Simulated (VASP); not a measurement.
# ScCu (Pm-3m) in VASP: notebook

Runs on ScCu. Level: r2SCAN. Tasks: relaxation of the atoms, single point.

Everything below comes from runs of VASP 6.6.1. Logs are shortened: lines on timing, memory, paths and dates and some standing lists are left out, and cuts for length are marked.

### Step 1. The cell of the first run

The structure is cubic, space group Pm-3m (No. 221). The conventional cell has a = 3.283 Å, b = 3.283 Å, c = 3.283 Å, α = 90.00°, β = 90.00°, γ = 90.00°. Sc (site symmetry m-3m) has 8 Cu at 2.84 Å and 6 Sc at 3.28 Å within 3.7 Å. Cu (site symmetry m-3m) has 8 Sc at 2.84 Å and 6 Cu at 3.28 Å within 3.7 Å.

### Step 2. Relaxation of the atoms, r2SCAN

Input file POSCAR:

```
ScCu
1.0
    3.2828811600      0.0000000000      0.0000000000
    0.0000000000      3.2828811600      0.0000000000
    0.0000000000      0.0000000000      3.2828811600
Sc Cu
1 1
Direct
    0.5000000000      0.5000000000      0.5000000000
    0.0000000000      0.0000000000      0.0000000000
```

Input file INCAR.step1:

```
SYSTEM = ScCu
PREC = Accurate ; ENCUT = 520
ISMEAR = -1 ; SIGMA = 0.1
LREAL = .FALSE. ; LASPH = .TRUE.
NELM = 80 ; GGA = PE
ALGO = Normal ; EDIFF = 1E-4
LWAVE = .TRUE. ; LCHARG = .FALSE.
```

Input file INCAR.step2:

```
SYSTEM = ScCu
PREC = Accurate ; ENCUT = 520
EDIFF = 1E-6 ; ISMEAR = -1
SIGMA = 0.1 ; LREAL = .FALSE.
LASPH = .TRUE. ; NELM = 80
ALGO = Normal ; ISIF = 2
LWAVE = .FALSE. ; LCHARG = .FALSE.
METAGGA = R2SCAN ; LMIXTAU = .TRUE.
IBRION = 2 ; NSW = 50
EDIFFG = -0.01 ; ISTART = 1
```

Input file KPOINTS:

```
regular mesh
0
G
  10 10 10
  0 0 0
```

Potentials or basis: VASP PAW PBE potentials, release 64 (Sc_sv, Cu).

On the command line:

```sh
$ cat potpaw_PBE.64/Sc_sv/POTCAR potpaw_PBE.64/Cu/POTCAR > POTCAR
$ cp INCAR.step1 INCAR
$ mpirun -np 1 vasp_std > vasp.out
$ cp INCAR.step2 INCAR
$ mpirun -np 1 vasp_std > vasp.out
```

OUTCAR:

```text
SYSTEM = ScCu
   PREC = Accurate
   ENCUT = 520
   EDIFF = 1E-6
   ISMEAR = -1
   LREAL = .FALSE.
   LASPH = .TRUE.
   NELM = 80
   ISIF = 2
   METAGGA = R2SCAN
   IBRION = 2
   NSW = 50
   EDIFFG = -0.01
   ISTART = 1

 ion  position               nearest neighbor table
   1  0.500  0.500  0.500-   2 2.84   2 2.84   2 2.84   2 2.84   2 2.84   2 2.84   2 2.84   2 2.84

   2  0.000  0.000  0.000-   1 2.84   1 2.84   1 2.84   1 2.84   1 2.84   1 2.84   1 2.84   1 2.84

  LATTYP: Found a simple cubic cell.
 ALAT       =     3.2828811600

  Lattice vectors:

 A1 = (   3.2828811600,   0.0000000000,   0.0000000000)
 A2 = (   0.0000000000,   3.2828811600,   0.0000000000)
 A3 = (   0.0000000000,   0.0000000000,   3.2828811600)

Analysis of symmetry for initial positions (statically):
=====================================================================
 Subroutine PRICEL returns:
 Original cell was already a primitive cell.

 Routine SETGRP: Setting up the symmetry group for a
 simple cubic supercell.

 Subroutine GETGRP returns: Found 48 space group operations
 (whereof 48 operations were pure point group operations)
 out of a pool of 48 trial point group operations.

The static configuration has the point symmetry O_h .

Analysis of symmetry for dynamics (positions and initial velocities):
=====================================================================
 Subroutine PRICEL returns:
 Original cell was already a primitive cell.

 Routine SETGRP: Setting up the symmetry group for a
 simple cubic supercell.

 Subroutine GETGRP returns: Found 48 space group operations
 (whereof 48 operations were pure point group operations)
 out of a pool of 48 trial point group operations.

The dynamic configuration has the point symmetry O_h .

 Subroutine INISYM returns: Found 48 space group operations
 (whereof 48 operations are pure point group operations),
 and found     1 'primitive' translations

----------------------------------------------------------------------------------------

                                     Primitive cell

  volume of cell :      35.3806

  direct lattice vectors                    reciprocal lattice vectors
     3.282881160  0.000000000  0.000000000     0.304610478  0.000000000  0.000000000
     0.000000000  3.282881160  0.000000000     0.000000000  0.304610478  0.000000000
     0.000000000  0.000000000  3.282881160     0.000000000  0.000000000  0.304610478

  length of vectors
     3.282881160  3.282881160  3.282881160     0.304610478  0.304610478  0.304610478

  position of ions in fractional coordinates (direct lattice)
     0.500000000  0.500000000  0.500000000
     0.000000000  0.000000000  0.000000000

  ion indices of the primitive-cell ions
   primitive index   ion index
                 1           1
                 2           2

----------------------------------------------------------------------------------------

 KPOINTS: regular mesh

Automatic generation of k-mesh.
 Grid dimensions read from file:
 generate k-points for:   10   10   10

 Generating k-lattice:

  Cartesian coordinates                     Fractional coordinates (reciprocal lattice)
     0.030461048  0.000000000  0.000000000     0.100000000  0.000000000  0.000000000
     0.000000000  0.030461048  0.000000000     0.000000000  0.100000000  0.000000000
     0.000000000  0.000000000  0.030461048     0.000000000  0.000000000  0.100000000

  Length of vectors
     0.030461048  0.030461048  0.030461048

  Shift w.r.t. Gamma in fractional coordinates (k-lattice)
     0.000000000  0.000000000  0.000000000

 Subroutine IBZKPT returns following result:
 ===========================================

 Found     56 irreducible k-points:

 Following reciprocal coordinates:
            Coordinates               Weight
  0.000000  0.000000  0.000000      1.000000
  0.100000  0.000000  0.000000      6.000000
  0.200000  0.000000  0.000000      6.000000
  0.300000  0.000000  0.000000      6.000000
  0.400000  0.000000  0.000000      6.000000
  0.500000  0.000000  0.000000      3.000000
[... 16 lines left out ...]
  0.200000  0.100000  0.100000     24.000000
  0.300000  0.100000  0.100000     24.000000
 [... further k-points ...]
   k-points           NKPTS =     56   k-points in BZ     NKDIM =     56   number of bands    NBANDS=     15
   number of dos      NEDOS =    301   number of ions     NIONS =      2
   total plane-waves  NPLWV =  13824
   dimension x,y,z NGX =    24 NGY =   24 NGZ =   24
   dimension x,y,z NGXF=    48 NGYF=   48 NGZF=   48
   ions per type =               1   1
   NGX,Y,Z   is equivalent  to a cutoff of  12.15, 12.15, 12.15 a.u.
   NGXF,Y,Z  is equivalent  to a cutoff of  24.31, 24.31, 24.31 a.u.
 SYSTEM =  ScCu
   PREC   = accura    normal or accurate (medium, high low for compatibility)
   ISTART =      1    job   : 0-new  1-cont  2-samecut
   ICHARG =      0    charge: 1-file 2-atom 10-const
   ISPIN  =      1    spin polarized calculation?
   LNONCOLLINEAR =      F non collinear calculations
   LSORBIT =      F    spin-orbit coupling
   LASPH  =      T    aspherical Exc in radial PAW
   ENCUT  =  520.0 eV  38.22 Ry    6.18 a.u.   6.10  6.10  6.10*2*pi/ulx,y,z
   NELM   =     80;   NELMIN=  2; NELMDL=  0     # of ELM steps
   EDIFF  = 0.1E-05   stopping-criterion for ELM
   LREAL  =      F    real-space projection
   EDIFFG = -.1E-01   stopping-criterion for IOM
   NSW    =     50    number of steps for IOM
   IBRION =      2    ionic relax: 0-MD 1-quasi-New 2-CG
   NFREE  =      1    steps in history (QN), initial steepest desc. (CG)
   ISIF   =      2    stress and relaxation
   ISYM   =      2    0-nonsym 1-usesym 2-fastsym
   POTIM  = 0.5000    time-step for ionic-motion
   TEBEG  =    0.0;   TEEND  =   0.0 temperature during run
   PSTRESS=    0.0 pullay stress
   NELECT =      22.0000    total number of electrons
   NUPDOWN=      -1.0000    fix difference up-down
   EMIN   =  10.00;   EMAX   =-10.00  energy-range for DOS
   EFERMI =   0.00;   METHOD = LEGACY
   ISMEAR =    -1;   SIGMA  =   0.10  broadening in eV -4-tet -1-fermi 0-gaus
   EFERMI_NEDOS =   21; number of points for ismear=-14 and -15
   IALGO  =     38    algorithm
   IMIX   =      4    mixing-type and parameters
     AMIX     =   0.40;   BMIX     =  1.00
     AMIX_MAG =   1.60;   BMIX_MAG =  1.00
  volume/ion in A,a.u.               =      17.69       119.38
  Fermi-wavevector in a.u.,A,eV,Ry     =   1.397314  2.640540 26.565176  1.952485
  Thomas-Fermi vector in A             =   2.520582
   LORBIT       =      0    0 simple, 1 ext, 2 COOP (PROOUT), +10 PAW based schemes
   METAGGA = R2SCAN    functional components
   LHFCALC =     F    Hartree Fock is set to
   AEXX    =    0.0000 exact exchange contribution
   IVDW    =     0    specifies the selected vdW correction
   LEPSILON=     F    determine dielectric tensor
   LRPA    =     F    only Hartree local field effects (RPA)
 conjugate gradient relaxation of ions
 non-spin polarized calculation
  energy-cutoff  :      520.00
  volume of cell :       35.38
 maximum number of plane-waves:       972
   NGX = 13   NGY = 13   NGZ = 13

 number of electron      21.9999957 magnetization

 Free energy of the ion-electron system (eV)
  ---------------------------------------------------
  ext. energy  EPLUGINS =         0.00000000
  ---------------------------------------------------
  free energy    TOTEN  =       -22.74675045 eV

  energy without entropy =      -22.69761911  energy(sigma->0) =      -22.72218478

 E-fermi :   5.2665     XC(G=0): -11.8568

 val. band max:        5.2591010709   @ k =   0.3000   0.3000   0.3000
 cond. band min:       5.2846755374   @ k =   0.5000   0.5000   0.0000
 fundamental gap:      0.0255744664
 Fermi energy:         5.2664763952

 k-point     1 :       0.0000    0.0000    0.0000
  band No.  band energies     occupation
      1     -46.6350      2.00000
      2     -24.1811      2.00000
      3     -24.1811      2.00000
      4     -24.1811      2.00000
      5      -2.1104      2.00000
      6       1.3856      2.00000
      7       1.3856      2.00000
      8       2.2364      2.00000
      9       2.2364      2.00000
     10       2.2364      2.00000
     11       5.9605      0.00194
     12       5.9605      0.00194
     13       8.5860      0.00000
     14       8.5860      0.00000
     15       8.5860      0.00000

 k-point     2 :       0.1000    0.0000    0.0000
  band No.  band energies     occupation
      1     -46.6332      2.00000
      2     -24.2021      2.00000
      3     -24.1793      2.00000
      4     -24.1793      2.00000
      5      -1.9437      2.00000
      6       1.4205      2.00000
      7       1.4269      2.00000
      8       2.2244      2.00000
      9       2.2244      2.00000
     10       2.2451      2.00000
     11       5.9335      0.00253
     12       5.9469      0.00222
     13       8.3212      0.00000
     14       8.3212      0.00000
     15       8.5787      0.00000

 k-point     3 :       0.2000    0.0000    0.0000
  band No.  band energies     occupation
      1     -46.6283      2.00000
      2     -24.2566      2.00000
      3     -24.1747      2.00000
      4     -24.1747      2.00000
      5      -1.4574      2.00000
      6       1.5144      2.00000
      7       1.5344      2.00000
      8       2.1935      2.00000
      9       2.1935      2.00000
     10       2.2682      2.00000
     11       5.7041      0.02483
     12       5.9094      0.00322
     13       7.7816      0.00000
     14       7.7816      0.00000
     15       8.5595      0.00000
[... 343 lines left out ...]
 k-point    23 :       0.2000    0.1000    0.1000
  band No.  band energies     occupation
      1     -46.6246      2.00000
      2     -24.2523      2.00000
      3     -24.1943      2.00000
      4     -24.1921      2.00000
      5      -1.1507      2.00000
      6       1.5759      2.00000
      7       1.6053      2.00000
      8       2.1563      2.00000
      9       2.1574      2.00000
     10       2.2516      2.00000
     11       5.7670      0.01332
     12       5.9410      0.00235
     13       7.4019      0.00000
     14       7.6553      0.00000
     15       8.2708      0.00000

 k-point    24 :       0.3000    0.1000    0.1000
  band No.  band energies     occupation
      1     -46.6186      2.00000
      2     -24.3181      2.00000
      3     -24.1879      2.00000
      4     -24.1862      2.00000
      5      -0.4270      2.00000
      6       1.6789      2.00000
      7       1.7293      2.00000
      8       2.1117      2.00000
      9       2.1314      2.00000
     10       2.2488      2.00000
     11       5.0503      1.79346
     12       5.9607      0.00193
     13       7.1066      0.00000
     14       7.2123      0.00000
     15       8.3183      0.00000

 [... further k-points ...]
[... 5 lines left out ...]
  --------------------------------------------------------------------------------------
  -------------------------------------------------------------------------------------
  Total       -0.7097727     -0.7097727     -0.7097727     -0.0000000     -0.0000000      0.0000000
  in kB      -32.1413699    -32.1413699    -32.1413699     -0.0000000     -0.0000000      0.0000000
  external PRESSURE =     -32.1413699 kB  Pullay stress =       0.0000000 kB

 VOLUME and BASIS-vectors are now :
 -----------------------------------------------------------------------------
  energy-cutoff  :      520.00
  volume of cell :       35.38
      direct lattice vectors                 reciprocal lattice vectors
     3.282881160  0.000000000  0.000000000     0.304610478  0.000000000  0.000000000
     0.000000000  3.282881160  0.000000000     0.000000000  0.304610478  0.000000000
     0.000000000  0.000000000  3.282881160     0.000000000  0.000000000  0.304610478

 POSITION                                       TOTAL-FORCE (eV/Angst)
 -----------------------------------------------------------------------------------
      1.64144      1.64144      1.64144         0.000000      0.000000      0.000000
      0.00000      0.00000      0.00000         0.000000      0.000000      0.000000
 -----------------------------------------------------------------------------------
    total drift:                                0.000000      0.000000     -0.000000

  FREE ENERGIE OF THE ION-ELECTRON SYSTEM (eV)
  ---------------------------------------------------
  free  energy   TOTEN  =       -22.7467504464 eV

  energy  without entropy=      -22.6976191081  energy(sigma->0) =      -22.72218478

 reached required accuracy - stopping structural energy minimisation
```

Run time: 36 s. Hardware: 1 thread of Intel Xeon 6975P-C (Granite Rapids), shared host; peak memory 0.16 GiB.

Results:

- Free energy: -22.7468 eV
- Pressure after relaxing: -3.2 GPa
- Band gap on the k mesh: zero (bands 11 and 12 overlap by 2.14 eV)

Final structure:
```xyz
2
Lattice="3.2829 0.0000 0.0000 0.0000 3.2829 0.0000 0.0000 0.0000 3.2829" Properties=species:S:1:pos:R:3 pbc="T T T"
Sc    1.6414    1.6414    1.6414
Cu    0.0000    0.0000    0.0000
```

Levels at points of the mesh, in eV from the Fermi level:
```tsv
k point	band 9	band 10	band 11	band 12	band 13	band 14
(0.00, 0.00, 0.00)	-3.03	-3.03	0.69	0.69	3.32	3.32
(0.50, 0.00, 0.00)	-3.15	-2.94	-2.17	0.53	1.54	1.54
(0.50, 0.50, 0.00)	-2.71	-1.82	0.02	0.02	1.06	2.65
(0.50, 0.50, 0.50)	-2.69	-1.45	-1.45	-1.45	3.29	4.08
```

Caveat: the relaxation stopped at its first step, so nothing moved; the PAW data sets were made with another functional, which shifts forces and pressure a little.

### Step 3. Relaxation of the atoms, r2SCAN

This run uses another cell than the first one, of 18.03 Å³/atom.

Input file POSCAR:

```
ScCu
1.0
    3.3037918000      0.0000000000      0.0000000000
    0.0000000000      3.3037918000      0.0000000000
    0.0000000000      0.0000000000      3.3037918000
Sc Cu
1 1
Direct
    0.5000000000      0.5000000000      0.5000000000
    0.0000000000      0.0000000000      0.0000000000
```

Input file INCAR.step1:

```
ALGO = Normal
EDIFF = 1E-4
ENCUT = 520
GGA = PE
ISMEAR = -1
LASPH = True
LCHARG = False
LREAL = False
LWAVE = True
NELM = 80
PREC = Accurate
SIGMA = 0.1
```

Input file INCAR.step2:

```
ALGO = Normal
EDIFF = 1E-6
EDIFFG = -0.01
ENCUT = 520
IBRION = 2
ISIF = 2
ISMEAR = -1
ISTART = 1
LASPH = True
LCHARG = False
LMIXTAU = True
LREAL = False
LWAVE = False
METAGGA = R2SCAN
NELM = 80
NSW = 50
PREC = Accurate
SIGMA = 0.1
```

Input file KPOINTS:

```
k-points
0
Gamma
  10 10 10
```

Potentials or basis: VASP PAW PBE potentials, release 64 (Sc_sv, Cu).

On the command line:

```sh
$ cat potpaw_PBE.64/Sc_sv/POTCAR potpaw_PBE.64/Cu/POTCAR > POTCAR
$ cp INCAR.step1 INCAR
$ mpirun -np 1 vasp_std > vasp.out
$ cp INCAR.step2 INCAR
$ mpirun -np 1 vasp_std > vasp.out
```

It took 80 s on 1 thread of Intel Xeon 6975P-C (Granite Rapids), shared host; peak memory 0.18 GiB.

Results (log left out):

```yaml
Free_energy: -22.7310 eV
Pressure_after_relaxing: -4.7 GPa
Band_gap_on_the_k_mesh: zero (bands 11 and 12 overlap by 2.09 eV)
```

Final structure:
```
Sc Cu
1.0
     3.30379    0.00000    0.00000
     0.00000    3.30379    0.00000
     0.00000    0.00000    3.30379
Sc Cu
1 1
Direct
  0.50000 0.50000 0.50000
  0.00000 0.00000 0.00000
```

Levels at points of the mesh, in eV from the Fermi level:
```csv
k point,band 9,band 10,band 11,band 12,band 13,band 14
"(0.00, 0.00, 0.00)",-2.98,-2.98,0.69,0.69,3.25,3.25
"(0.50, 0.00, 0.00)",-3.10,-2.89,-2.16,0.53,1.52,1.52
"(0.50, 0.50, 0.00)",-2.67,-1.80,0.01,0.01,1.03,2.59
"(0.50, 0.50, 0.50)",-2.65,-1.40,-1.40,-1.40,3.21,3.99
```

Caveat: the relaxation stopped at its first step, so nothing moved; the PAW data sets were made with another functional, which shifts forces and pressure a little.

### Step 4. Single point, r2SCAN

This run uses another cell than the first one, of 17.01 Å³/atom.

Input file POSCAR:

```
ScCu
1.0
    3.2402415100      0.0000000000      0.0000000000
    0.0000000000      3.2402415100      0.0000000000
    0.0000000000      0.0000000000      3.2402415100
Sc Cu
1 1
Direct
    0.5000000000      0.5000000000      0.5000000000
    0.0000000000      0.0000000000      0.0000000000
```

Input file INCAR.step1:

```
SYSTEM = ScCu
ALGO = Normal
EDIFF = 1E-5
ENCUT = 660
GGA = PE
GGA_COMPAT = .FALSE.
ISMEAR = -1
LASPH = .TRUE.
LCHARG = .FALSE.
LREAL = .FALSE.
LWAVE = .TRUE.
NBANDS = 18
NELM = 120
PREC = Accurate
SIGMA = 0.1
```

Input file INCAR.step2:

```
SYSTEM = ScCu
ALGO = Normal
EDIFF = 1E-6
ENCUT = 660
GGA_COMPAT = .FALSE.
ISIF = 2
ISMEAR = -1
ISTART = 1
LASPH = .TRUE.
LCHARG = .FALSE.
LMIXTAU = .TRUE.
LREAL = .FALSE.
LWAVE = .FALSE.
METAGGA = R2SCAN
NBANDS = 18
NELM = 120
PREC = Accurate
SIGMA = 0.1
```

Input file KPOINTS:

```
k-points
0
G
  10 10 10
  0 0 0
```

On the command line:

```sh
$ cat potpaw_PBE.64/Sc_sv/POTCAR potpaw_PBE.64/Cu/POTCAR > POTCAR
$ cp INCAR.step1 INCAR
$ mpirun -np 1 vasp_std > vasp.out
$ cp INCAR.step2 INCAR
$ mpirun -np 1 vasp_std > vasp.out
```

Run time: 1.8 min. Hardware: 1 thread of Intel Xeon 8481C, shared host; peak memory 0.21 GiB.

The run converged. Its results:

```yaml
Free_energy: -22.7605 eV
Pressure: 0.4 GPa
Band_gap_on_the_k_mesh: zero (bands 11 and 12 overlap by 2.26 eV)
```

Levels at points of the mesh, in eV from the Fermi level:
```
           k point  band 7  band 8  band 9  band 10  band 11  band 12  band 13  band 14  band 15  band 16
(0.00, 0.00, 0.00)   -4.05   -3.13   -3.13    -3.13     0.71     0.71     3.47     3.47     3.47     7.18
(0.50, 0.00, 0.00)   -3.46   -3.26   -3.26    -3.03    -2.20     0.51     1.58     1.58     3.38     4.62
(0.50, 0.50, 0.00)   -3.48   -3.48   -2.79    -1.86     0.04     0.04     1.11     2.76     2.76     4.19
(0.50, 0.50, 0.50)   -3.64   -2.77   -2.77    -1.56    -1.56    -1.56     3.46     4.26     4.26     6.68
```

Caveat: the PAW data sets were made with another functional, which shifts forces and pressure a little.

### Step 5. Summary

| task | cell | cutoff (eV) | gap on the mesh (eV) | pressure (GPa) |
| --- | --- | --- | --- | --- |
| relaxation of the atoms | atoms relaxed from a = 3.283 Å, 2 atoms | 520 | none | -3.2 |
| relaxation of the atoms | atoms relaxed from a = 3.304 Å, 2 atoms | 520 | none | -4.7 |
| single point | a = 3.240 Å, 2 atoms | 660 | none | 0.4 |

Alike in all rows: level r2SCAN; potentials or basis VASP PAW PBE potentials, release 64 (Sc_sv, Cu); no spin polarisation; k mesh 10 × 10 × 10; smearing fermi-dirac 0.1 eV.

Caveats: the PAW data sets were made with another functional, which shifts forces and pressure a little; the relaxation stopped at its first step, so nothing moved (at least some runs).

Total energies depend on the potentials used, so only differences within one code and one set of settings carry meaning.

The gap in the log of VASP goes by the Fermi energy; the results here count the filled bands.